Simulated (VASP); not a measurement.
# TiAs (P6_3/mmc) in VASP: a series of runs

The runs below take TiAs through single point, with PBEsol.

Program: VASP 6.6.1. These are calculated values, not measurements. Logs are shortened: lines on timing, memory, paths and dates and some standing lists are left out, and cuts for length are marked.

### Step 1. The cell of the first run

Symmetry: P6_3/mmc, No. 194, hexagonal system. Conventional cell: a = 3.697 Å, b = 3.697 Å, c = 6.119 Å, α = 90.00°, β = 90.00°, γ = 120.00°. Ti (site symmetry -3m) has 6 As at 2.63 Å and 2 Ti at 3.06 Å within 3.5 Å. Within 3.5 Å of As (site symmetry -6m2) lie 6 Ti at 2.63 Å.

### Step 2. Single point, PBEsol (18.11 Å³/atom)

File INCAR:

```
PREC     = Accurate       # precision mode
ENCUT    = 600            # plane-wave cutoff, eV
EDIFF    = 1E-6           # SCF threshold, eV
ISMEAR   = 0              # smearing method
SIGMA    = 0.1            # smearing width, eV
LREAL    = False          # projectors in reciprocal space
LASPH    = True           # aspherical terms in the spheres
NELM     = 120            # most SCF steps
ALGO     = Normal         # electronic algorithm
ISIF     = 2              # what is computed and relaxed
LWAVE    = False          # write WAVECAR
LCHARG   = True           # write CHGCAR
GGA      = PS             # functional
LELF     = True           # ELF
LVHAR    = True         
NBANDS   = 35             # bands
GGA_COMPAT= False
```

File KPOINTS:

```
regular mesh
0
Gamma
  12 12 8
```

File POSCAR:

```
TiAs
1.0
    3.6974568846      0.0000000000      0.0000000000
   -1.8487284423      3.2020915915      0.0000000000
    0.0000000000      0.0000000000      6.1194821500
Ti As
2 2
Direct
    0.0000000000      0.0000000000      0.5000000000
    0.0000000000      0.0000000000      0.0000000000
    0.6666666667      0.3333333333      0.7500000000
    0.3333333333      0.6666666667      0.2500000000
```

Potentials or basis: VASP PAW PBE potentials, release 64 (Ti_sv, As_d).

On the command line:

```console
$ cat potpaw_PBE.64/Ti_sv/POTCAR potpaw_PBE.64/As_d/POTCAR > POTCAR
$ mpirun -np 1 vasp_std > vasp.out
```

OUTCAR:

```text
PREC = Accurate
   ENCUT = 600
   EDIFF = 1E-6
   ISMEAR = 0
   LREAL = False
   LASPH = True
   NELM = 120
   ISIF = 2
   GGA = PS

 ion  position               nearest neighbor table
   1  0.000  0.000  0.500-   3 2.63   4 2.63   3 2.63   4 2.63   3 2.63   4 2.63
   2  0.000  0.000  0.000-   3 2.63   4 2.63   3 2.63   4 2.63   3 2.63   4 2.63
   3  0.667  0.333  0.750-   1 2.63   2 2.63   1 2.63   2 2.63   1 2.63   2 2.63
   4  0.333  0.667  0.250-   1 2.63   2 2.63   1 2.63   2 2.63   1 2.63   2 2.63

  LATTYP: Found a hexagonal cell.
 ALAT       =     3.6974568846
 C/A-ratio  =     1.6550516587

  Lattice vectors:

 A1 = (   3.6974568846,   0.0000000000,   0.0000000000)
 A2 = (  -1.8487284423,   3.2020915915,   0.0000000000)
 A3 = (   0.0000000000,   0.0000000000,   6.1194821500)

Analysis of symmetry for initial positions (statically):
=====================================================================
 Subroutine PRICEL returns:
 Original cell was already a primitive cell.

 Routine SETGRP: Setting up the symmetry group for a
 hexagonal supercell.

 Subroutine GETGRP returns: Found 24 space group operations
 (whereof 12 operations were pure point group operations)
 out of a pool of 24 trial point group operations.

The static configuration has the point symmetry D_3d.
 The point group associated with its full space group is D_6h.

Analysis of symmetry for dynamics (positions and initial velocities):
=====================================================================
 Subroutine PRICEL returns:
 Original cell was already a primitive cell.

 Routine SETGRP: Setting up the symmetry group for a
 hexagonal supercell.

 Subroutine GETGRP returns: Found 24 space group operations
 (whereof 12 operations were pure point group operations)
 out of a pool of 24 trial point group operations.

The dynamic configuration has the point symmetry D_3d.
 The point group associated with its full space group is D_6h.

 Subroutine INISYM returns: Found 24 space group operations
 (whereof 12 operations are pure point group operations),
 and found     1 'primitive' translations

----------------------------------------------------------------------------------------

                                     Primitive cell

  volume of cell :      72.4522

  direct lattice vectors                    reciprocal lattice vectors
     3.697456885  0.000000000  0.000000000     0.270456162  0.156147938  0.000000000
    -1.848728442  3.202091591  0.000000000     0.000000000  0.312295876  0.000000000
     0.000000000  0.000000000  6.119482150     0.000000000  0.000000000  0.163412520

  length of vectors
     3.697456885  3.697456885  6.119482150     0.312295876  0.312295876  0.163412520

  position of ions in fractional coordinates (direct lattice)
     0.000000000  0.000000000  0.500000000
     0.000000000  0.000000000  0.000000000
     0.666666667  0.333333333  0.750000000
     0.333333333  0.666666667  0.250000000

  ion indices of the primitive-cell ions
   primitive index   ion index
                 1           1
                 2           2
                 3           3
                 4           4

----------------------------------------------------------------------------------------

 KPOINTS: regular mesh

Automatic generation of k-mesh.
 Grid dimensions read from file:
 generate k-points for:   12   12    8

 Generating k-lattice:

  Cartesian coordinates                     Fractional coordinates (reciprocal lattice)
     0.022538014  0.013012328  0.000000000     0.083333333  0.000000000  0.000000000
     0.000000000  0.026024656  0.000000000     0.000000000  0.083333333  0.000000000
     0.000000000  0.000000000  0.020426565     0.000000000  0.000000000  0.125000000

  Length of vectors
     0.026024656  0.026024656  0.020426565

  Shift w.r.t. Gamma in fractional coordinates (k-lattice)
     0.000000000  0.000000000  0.000000000

 Subroutine IBZKPT returns following result:
 ===========================================

 Found     95 irreducible k-points:

[... 49 lines left out ...]
      6     -28.9977      2.00000
[... 27 lines left out ...]
     34       9.1608      0.00000
     35      10.5004      0.00000

 k-point     2 :       0.0833    0.0000    0.0000
  band No.  band energies     occupation
      1     -50.9135      2.00000
      2     -50.8902      2.00000
      3     -29.0059      2.00000
      4     -29.0051      2.00000
      5     -28.9978      2.00000
      6     -28.9973      2.00000
[... 27 lines left out ...]
     34       9.1460      0.00000
     35      10.2774      0.00000

 k-point     3 :       0.1667    0.0000    0.0000
  band No.  band energies     occupation
      1     -50.9127      2.00000
      2     -50.8895      2.00000
      3     -29.0079      2.00000
      4     -29.0056      2.00000
      5     -28.9978      2.00000
      6     -28.9965      2.00000
[... 27 lines left out ...]
     34       9.1056      0.00000
     35       9.7255      0.00000

 k-point     4 :       0.2500   -0.0000    0.0000
  band No.  band energies     occupation
      1     -50.9116      2.00000
      2     -50.8885      2.00000
      3     -29.0104      2.00000
      4     -29.0064      2.00000
      5     -28.9977      2.00000
      6     -28.9957      2.00000
[... 27 lines left out ...]
     34       9.1584      0.00000
     35       9.6427      0.00000

 k-point     5 :       0.3333    0.0000    0.0000
  band No.  band energies     occupation
      1     -50.9106      2.00000
      2     -50.8875      2.00000
      3     -29.0126      2.00000
      4     -29.0074      2.00000
      5     -28.9974      2.00000
      6     -28.9952      2.00000
[... 638 lines left out ...]
 k-point    22 :       0.1667    0.0000    0.1250
  band No.  band energies     occupation
      1     -50.9118      2.00000
      2     -50.8903      2.00000
      3     -29.0077      2.00000
      4     -29.0054      2.00000
      5     -28.9983      2.00000
      6     -28.9973      2.00000
[... 27 lines left out ...]
     34       8.9165      0.00000
     35       9.7763      0.00000

 k-point    23 :       0.2500   -0.0000    0.1250
  band No.  band energies     occupation
      1     -50.9108      2.00000
      2     -50.8894      2.00000
      3     -29.0099      2.00000
      4     -29.0061      2.00000
      5     -28.9982      2.00000
      6     -28.9966      2.00000
[... 27 lines left out ...]
     34       9.0322      0.00000
     35       9.6488      0.00000

 k-point    24 :       0.3333    0.0000    0.1250
  band No.  band energies     occupation
      1     -50.9097      2.00000
      2     -50.8884      2.00000
      3     -29.0120      2.00000
      4     -29.0071      2.00000
      5     -28.9980      2.00000
      6     -28.9961      2.00000
[... 27 lines left out ...]
     34       8.9383      0.00000
     35      10.1513      0.00000

 [... further k-points ...]

------------------------ aborting loop because EDIFF is reached ----------------------------------------

  FORCE on cell =-STRESS in cart. coord.  units (eV):
  Direction    XX          YY          ZZ          XY          YZ          ZX
  --------------------------------------------------------------------------------------
  -------------------------------------------------------------------------------------
  Total       -2.8868529     -2.8868529     -2.8445679      0.0000000      0.0000000      0.0000000
  in kB      -63.8386492    -63.8386492    -62.9035770      0.0000000      0.0000000      0.0000000
  external PRESSURE =     -63.5269585 kB  Pullay stress =       0.0000000 kB

 VOLUME and BASIS-vectors are now :
 -----------------------------------------------------------------------------
  energy-cutoff  :      600.00
  volume of cell :       72.45
      direct lattice vectors                 reciprocal lattice vectors
     3.697456885  0.000000000  0.000000000     0.270456162  0.156147938  0.000000000
    -1.848728442  3.202091591  0.000000000     0.000000000  0.312295876  0.000000000
     0.000000000  0.000000000  6.119482150     0.000000000  0.000000000  0.163412520

 POSITION                                       TOTAL-FORCE (eV/Angst)
 -----------------------------------------------------------------------------------
      0.00000      0.00000      3.05974         0.000000     -0.000000      0.000000
      0.00000      0.00000      0.00000         0.000000     -0.000000      0.000000
      1.84873      1.06736      4.58961         0.000000      0.000000     -0.000000
     -0.00000      2.13473      1.52987        -0.000000      0.000000      0.000000
 -----------------------------------------------------------------------------------
    total drift:                               -0.000000      0.000000     -0.000000

  FREE ENERGIE OF THE ION-ELECTRON SYSTEM (eV)
  ---------------------------------------------------
  free  energy   TOTEN  =       -30.7093146233 eV

  energy  without entropy=      -30.6917845261  energy(sigma->0) =      -30.70054957
```

Wall time 3.9 min (1 thread of AMD EPYC 7R13 (Zen 3), shared host); peak memory 0.35 GiB.

Results:

* Free energy: -30.7093 eV
* Pressure: -6.4 GPa
* Band gap on the k mesh: zero (bands 27 and 28 overlap by 0.79 eV)

Levels at points of the mesh, in eV from the Fermi level:
| k point | band 24 | band 25 | band 26 | band 27 | band 28 | band 29 | band 30 | band 31 |
| --- | --- | --- | --- | --- | --- | --- | --- | --- |
| (0.00, 0.00, 0.00) | -1.30 | -0.17 | -0.17 | -0.06 | -0.06 | 0.67 | 0.83 | 0.83 |
| (0.50, 0.00, 0.00) | -2.99 | -2.81 | -1.46 | -1.36 | 0.49 | 0.99 | 1.05 | 1.30 |
| (0.00, 0.00, 0.50) | -1.91 | -1.91 | -1.91 | 0.39 | 0.39 | 0.39 | 0.39 | 0.97 |
| (0.50, 0.00, 0.50) | -2.56 | -2.24 | -2.24 | -0.33 | -0.33 | 1.19 | 1.19 | 1.52 |

Caveat: the cell stands under tension; the PAW data sets were made with another functional, which shifts forces and pressure a little.

### Step 3. Single point, PBEsol (15.04 Å³/atom)

This run uses another cell than the first one, of 15.04 Å³/atom.

File INCAR:

```
SYSTEM = TiAs
PREC = Accurate
ENCUT = 520
EDIFF = 1E-6
ISMEAR = 0
SIGMA = 0.1
LREAL = .FALSE.
LASPH = .TRUE.
NELM = 80
ALGO = Normal
ISIF = 2
LWAVE = .FALSE.
LCHARG = .FALSE.
GGA = PS
NBANDS = 25
```

File KPOINTS:

```
Automatic mesh
0
G
  12 12 8
  0 0 0
```

File POSCAR:

```
TiAs
1.0
    3.3835823457      0.0000000000      0.0000000000
   -1.6917911728      2.9302682672      0.0000000000
    0.0000000000      0.0000000000      6.0665840024
Ti As
2 2
Direct
    0.0000000000      0.0000000000      0.5000000000
    0.0000000000      0.0000000000      0.0000000000
    0.6666666667      0.3333333333      0.7500000000
    0.3333333333      0.6666666667      0.2500000000
```

Potentials or basis: VASP PAW PBE potentials, release 64 (Ti_sv, As).

On the command line:

```console
$ cat potpaw_PBE.64/Ti_sv/POTCAR potpaw_PBE.64/As/POTCAR > POTCAR
$ mpirun -np 1 vasp_std > vasp.out
```

Wall time 90 s (1 thread of AMD EPYC 9R45 (Zen 5), shared host); peak memory 0.24 GiB.

It converged, with:

```
Free energy            : -30.2582 eV
Pressure               : 20.7 GPa
Band gap on the k mesh : zero (bands 17 and 18 overlap by 1.43 eV)
```

Stress tensor (GPa, compression positive):
```
20.64  0.00  0.00
 0.00 20.64  0.00
 0.00  0.00 20.78
```

Levels at points of the mesh, in eV from the Fermi level:
| k point | band 15 | band 16 | band 17 | band 18 | band 19 | band 20 |
| --- | --- | --- | --- | --- | --- | --- |
| (0.00, 0.00, 0.00) | 0.06 | 0.06 | 0.10 | 0.10 | 0.59 | 1.79 |
| (0.50, 0.00, 0.00) | -2.92 | -1.72 | -0.70 | 0.15 | 1.32 | 1.81 |
| (0.00, 0.00, 0.50) | -1.68 | -1.68 | 0.70 | 0.70 | 0.70 | 0.70 |
| (0.50, 0.00, 0.50) | -2.13 | -2.13 | -0.58 | -0.58 | 1.93 | 1.93 |

Caveat: the cell stands under pressure; the PAW data sets were made with another functional, which shifts forces and pressure a little.

### Step 4. Single point, PBEsol (15.55 Å³/atom)

This run uses another cell than the first one, of 15.55 Å³/atom.

File INCAR:

```
ALGO = Normal
EDIFF = 1E-6
ENCUT = 520
GGA = PS
ISIF = 2
ISMEAR = 0
LASPH = True
LCHARG = True
LELF = True
LREAL = False
LVHAR = True
LWAVE = False
NBANDS = 25
NELM = 100
PREC = Accurate
SIGMA = 0.1
```

File KPOINTS:

```
k-points
0
Gamma
  12 12 8
```

File POSCAR:

```
TiAs
1.0
    3.4446290485      0.0000000000      0.0000000000
   -1.7223145243      2.9831362626      0.0000000000
    0.0000000000      0.0000000000      6.0530117503
Ti As
2 2
Direct
    0.0000000000      0.0000000000      0.5000000000
    0.0000000000      0.0000000000      0.0000000000
    0.6666666667      0.3333333333      0.7500000000
    0.3333333333      0.6666666667      0.2500000000
```

On the command line:

```console
$ cat potpaw_PBE.64/Ti_sv/POTCAR potpaw_PBE.64/As/POTCAR > POTCAR
$ mpirun -np 1 vasp_std > vasp.out
```

Run time: 97 s. Hardware: 1 thread of AMD EPYC 9R45 (Zen 5), shared host; peak memory 0.24 GiB.

Results (log left out):

| Quantity | Value |
| --- | --- |
| Free energy | -30.4823 eV |
| Pressure | 14.5 GPa |
| Band gap on the k mesh | zero (bands 17 and 18 overlap by 1.42 eV) |

Stress tensor (GPa, compression positive):
```
14.45  0.00  0.00
 0.00 14.45  0.00
 0.00  0.00 14.55
```

Levels at points of the mesh, in eV from the Fermi level:
```
           k point  band 14  band 15  band 16  band 17  band 18  band 19  band 20  band 21
(0.00, 0.00, 0.00)    -1.57     0.02     0.02     0.02     0.02     0.66     1.63     1.63
(0.50, 0.00, 0.00)    -3.09    -2.93    -1.68    -0.88     0.25     1.26     1.62     1.96
(0.00, 0.00, 0.50)    -1.77    -1.77    -1.77     0.62     0.62     0.62     0.62     1.32
(0.50, 0.00, 0.50)    -2.92    -2.19    -2.19    -0.53    -0.53     1.75     1.75     2.20
```

Caveat: the cell stands under pressure; the PAW data sets were made with another functional, which shifts forces and pressure a little.

### Step 5. Single point, PBEsol (16.06 Å³/atom)

This run uses another cell than the first one, of 16.06 Å³/atom.

File INCAR:

```
PREC = Accurate
ENCUT = 520
EDIFF = 1E-7
ISMEAR = 0
SIGMA = 0.1
LREAL = F
LASPH = T
NELM = 100
ALGO = Normal
ISIF = 2
LWAVE = F
LCHARG = F
GGA = PS
NBANDS = 25
```

File KPOINTS:

```
regular mesh
0
Gamma
  12 12 8
```

File POSCAR:

```
TiAs
1.0
    3.5006217224      0.0000000000      0.0000000000
   -1.7503108612      3.0316273406      0.0000000000
    0.0000000000      0.0000000000      6.0541409921
Ti As
2 2
Direct
    0.0000000000      0.0000000000      0.5000000000
    0.0000000000      0.0000000000      0.0000000000
    0.6666666667      0.3333333333      0.7500000000
    0.3333333333      0.6666666667      0.2500000000
```

On the command line:

```console
$ cat potpaw_PBE.64/Ti_sv/POTCAR potpaw_PBE.64/As/POTCAR > POTCAR
$ mpirun -np 1 vasp_std > vasp.out
```

Wall time 1.7 min (1 thread of AMD EPYC 9R45 (Zen 5), shared host); peak memory 0.25 GiB.

It converged, with:

* Free energy: -30.6323 eV
* Pressure: 9.1 GPa
* Band gap on the k mesh: zero (bands 17 and 18 overlap by 1.23 eV)

Levels at points of the mesh, in eV from the Fermi level:
```tsv
k point	band 13	band 14	band 15	band 16	band 17	band 18	band 19	band 20	band 21	band 22
(0.00, 0.00, 0.00)	-2.72	-1.50	-0.04	-0.04	0.00	0.00	0.69	1.43	1.43	1.66
(0.50, 0.00, 0.00)	-3.83	-3.09	-2.92	-1.63	-1.02	0.33	1.21	1.48	1.84	1.89
(0.00, 0.00, 0.50)	-1.82	-1.82	-1.82	-1.82	0.56	0.56	0.56	0.56	1.26	1.26
(0.50, 0.00, 0.50)	-2.84	-2.84	-2.21	-2.21	-0.47	-0.47	1.61	1.61	2.04	2.04
```

Caveat: the cell stands under pressure; the PAW data sets were made with another functional, which shifts forces and pressure a little.

### Step 6. Single point, PBEsol (16.58 Å³/atom)

This run uses another cell than the first one, of 16.58 Å³/atom.

File INCAR:

```
SYSTEM = TiAs
PREC = Accurate
ENCUT = 520
EDIFF = 1E-6
ISMEAR = 0
SIGMA = 0.1
LREAL = .False.
LASPH = .True.
NELM = 60
ALGO = Normal
ISIF = 2
LWAVE = .False.
LCHARG = .True.
GGA = PS
LELF = .True.
LVHAR = .True.
NBANDS = 25
```

File KPOINTS:

```
regular mesh
0
Gamma
  12 12 8
  0 0 0
```

File POSCAR:

```
TiAs
1.0
    3.5550274971      0.0000000000      0.0000000000
   -1.7775137486      3.0787441236      0.0000000000
    0.0000000000      0.0000000000      6.0576035921
Ti As
2 2
Direct
    0.0000000000      0.0000000000      0.5000000000
    0.0000000000      0.0000000000      0.0000000000
    0.6666666667      0.3333333333      0.7500000000
    0.3333333333      0.6666666667      0.2500000000
```

Potentials or basis: VASP PAW PBE potentials, release 64 (Ti_sv, As).

On the command line:

```console
$ cat potpaw_PBE.64/Ti_sv/POTCAR potpaw_PBE.64/As/POTCAR > POTCAR
$ mpirun -np 1 vasp_std > vasp.out
```

It took 99 s on 1 thread of AMD EPYC 9R45 (Zen 5), shared host; peak memory 0.25 GiB.

The run converged. Its results:

| Property | Result |
| --- | --- |
| Free energy | -30.7179 eV |
| Pressure | 4.4 GPa |
| Band gap on the k mesh | zero (bands 17 and 18 overlap by 1.09 eV) |

Stress tensor (GPa, compression positive):
```
4.38 0.00 0.00
0.00 4.38 0.00
0.00 0.00 4.49
```

Levels at points of the mesh, in eV from the Fermi level:
```csv
k point,band 15,band 16,band 17,band 18,band 19,band 20
"(0.00, 0.00, 0.00)",-0.09,-0.09,-0.02,-0.02,0.71,1.24
"(0.50, 0.00, 0.00)",-2.91,-1.59,-1.14,0.40,1.15,1.35
"(0.00, 0.00, 0.50)",-1.87,-1.87,0.50,0.50,0.50,0.50
"(0.50, 0.00, 0.50)",-2.24,-2.24,-0.42,-0.42,1.48,1.48
```

Caveat: the cell stands under pressure; the PAW data sets were made with another functional, which shifts forces and pressure a little.

### Step 7. The runs side by side

| potentials or basis | cell | cutoff (eV) | gap on the mesh (eV) | pressure (GPa) |
| --- | --- | --- | --- | --- |
| VASP PAW PBE potentials, release 64 (Ti_sv, As_d) | a = 3.697, b = 3.697, c = 6.119 Å, angles 90.0, 90.0, 120.0°, 4 atoms | 600 | none | -6.4 |
| VASP PAW PBE potentials, release 64 (Ti_sv, As) | a = 3.384, b = 3.384, c = 6.067 Å, angles 90.0, 90.0, 120.0°, 4 atoms | 520 | none | 20.7 |
| VASP PAW PBE potentials, release 64 (Ti_sv, As) | a = 3.445, b = 3.445, c = 6.053 Å, angles 90.0, 90.0, 120.0°, 4 atoms | 520 | none | 14.5 |
| VASP PAW PBE potentials, release 64 (Ti_sv, As) | a = 3.501, b = 3.501, c = 6.054 Å, angles 90.0, 90.0, 120.0°, 4 atoms | 520 | none | 9.1 |
| VASP PAW PBE potentials, release 64 (Ti_sv, As) | a = 3.555, b = 3.555, c = 6.058 Å, angles 90.0, 90.0, 120.0°, 4 atoms | 520 | none | 4.4 |

Alike in all rows: task single point; level PBEsol; no spin polarisation; k mesh 12 × 12 × 8; smearing gaussian 0.1 eV.

Caveats: the PAW data sets were made with another functional, which shifts forces and pressure a little; the cell stands under pressure (at least some runs); the cell stands under tension (at least some runs).

Total energies depend on the potentials used, so only differences within one code and one set of settings carry meaning.
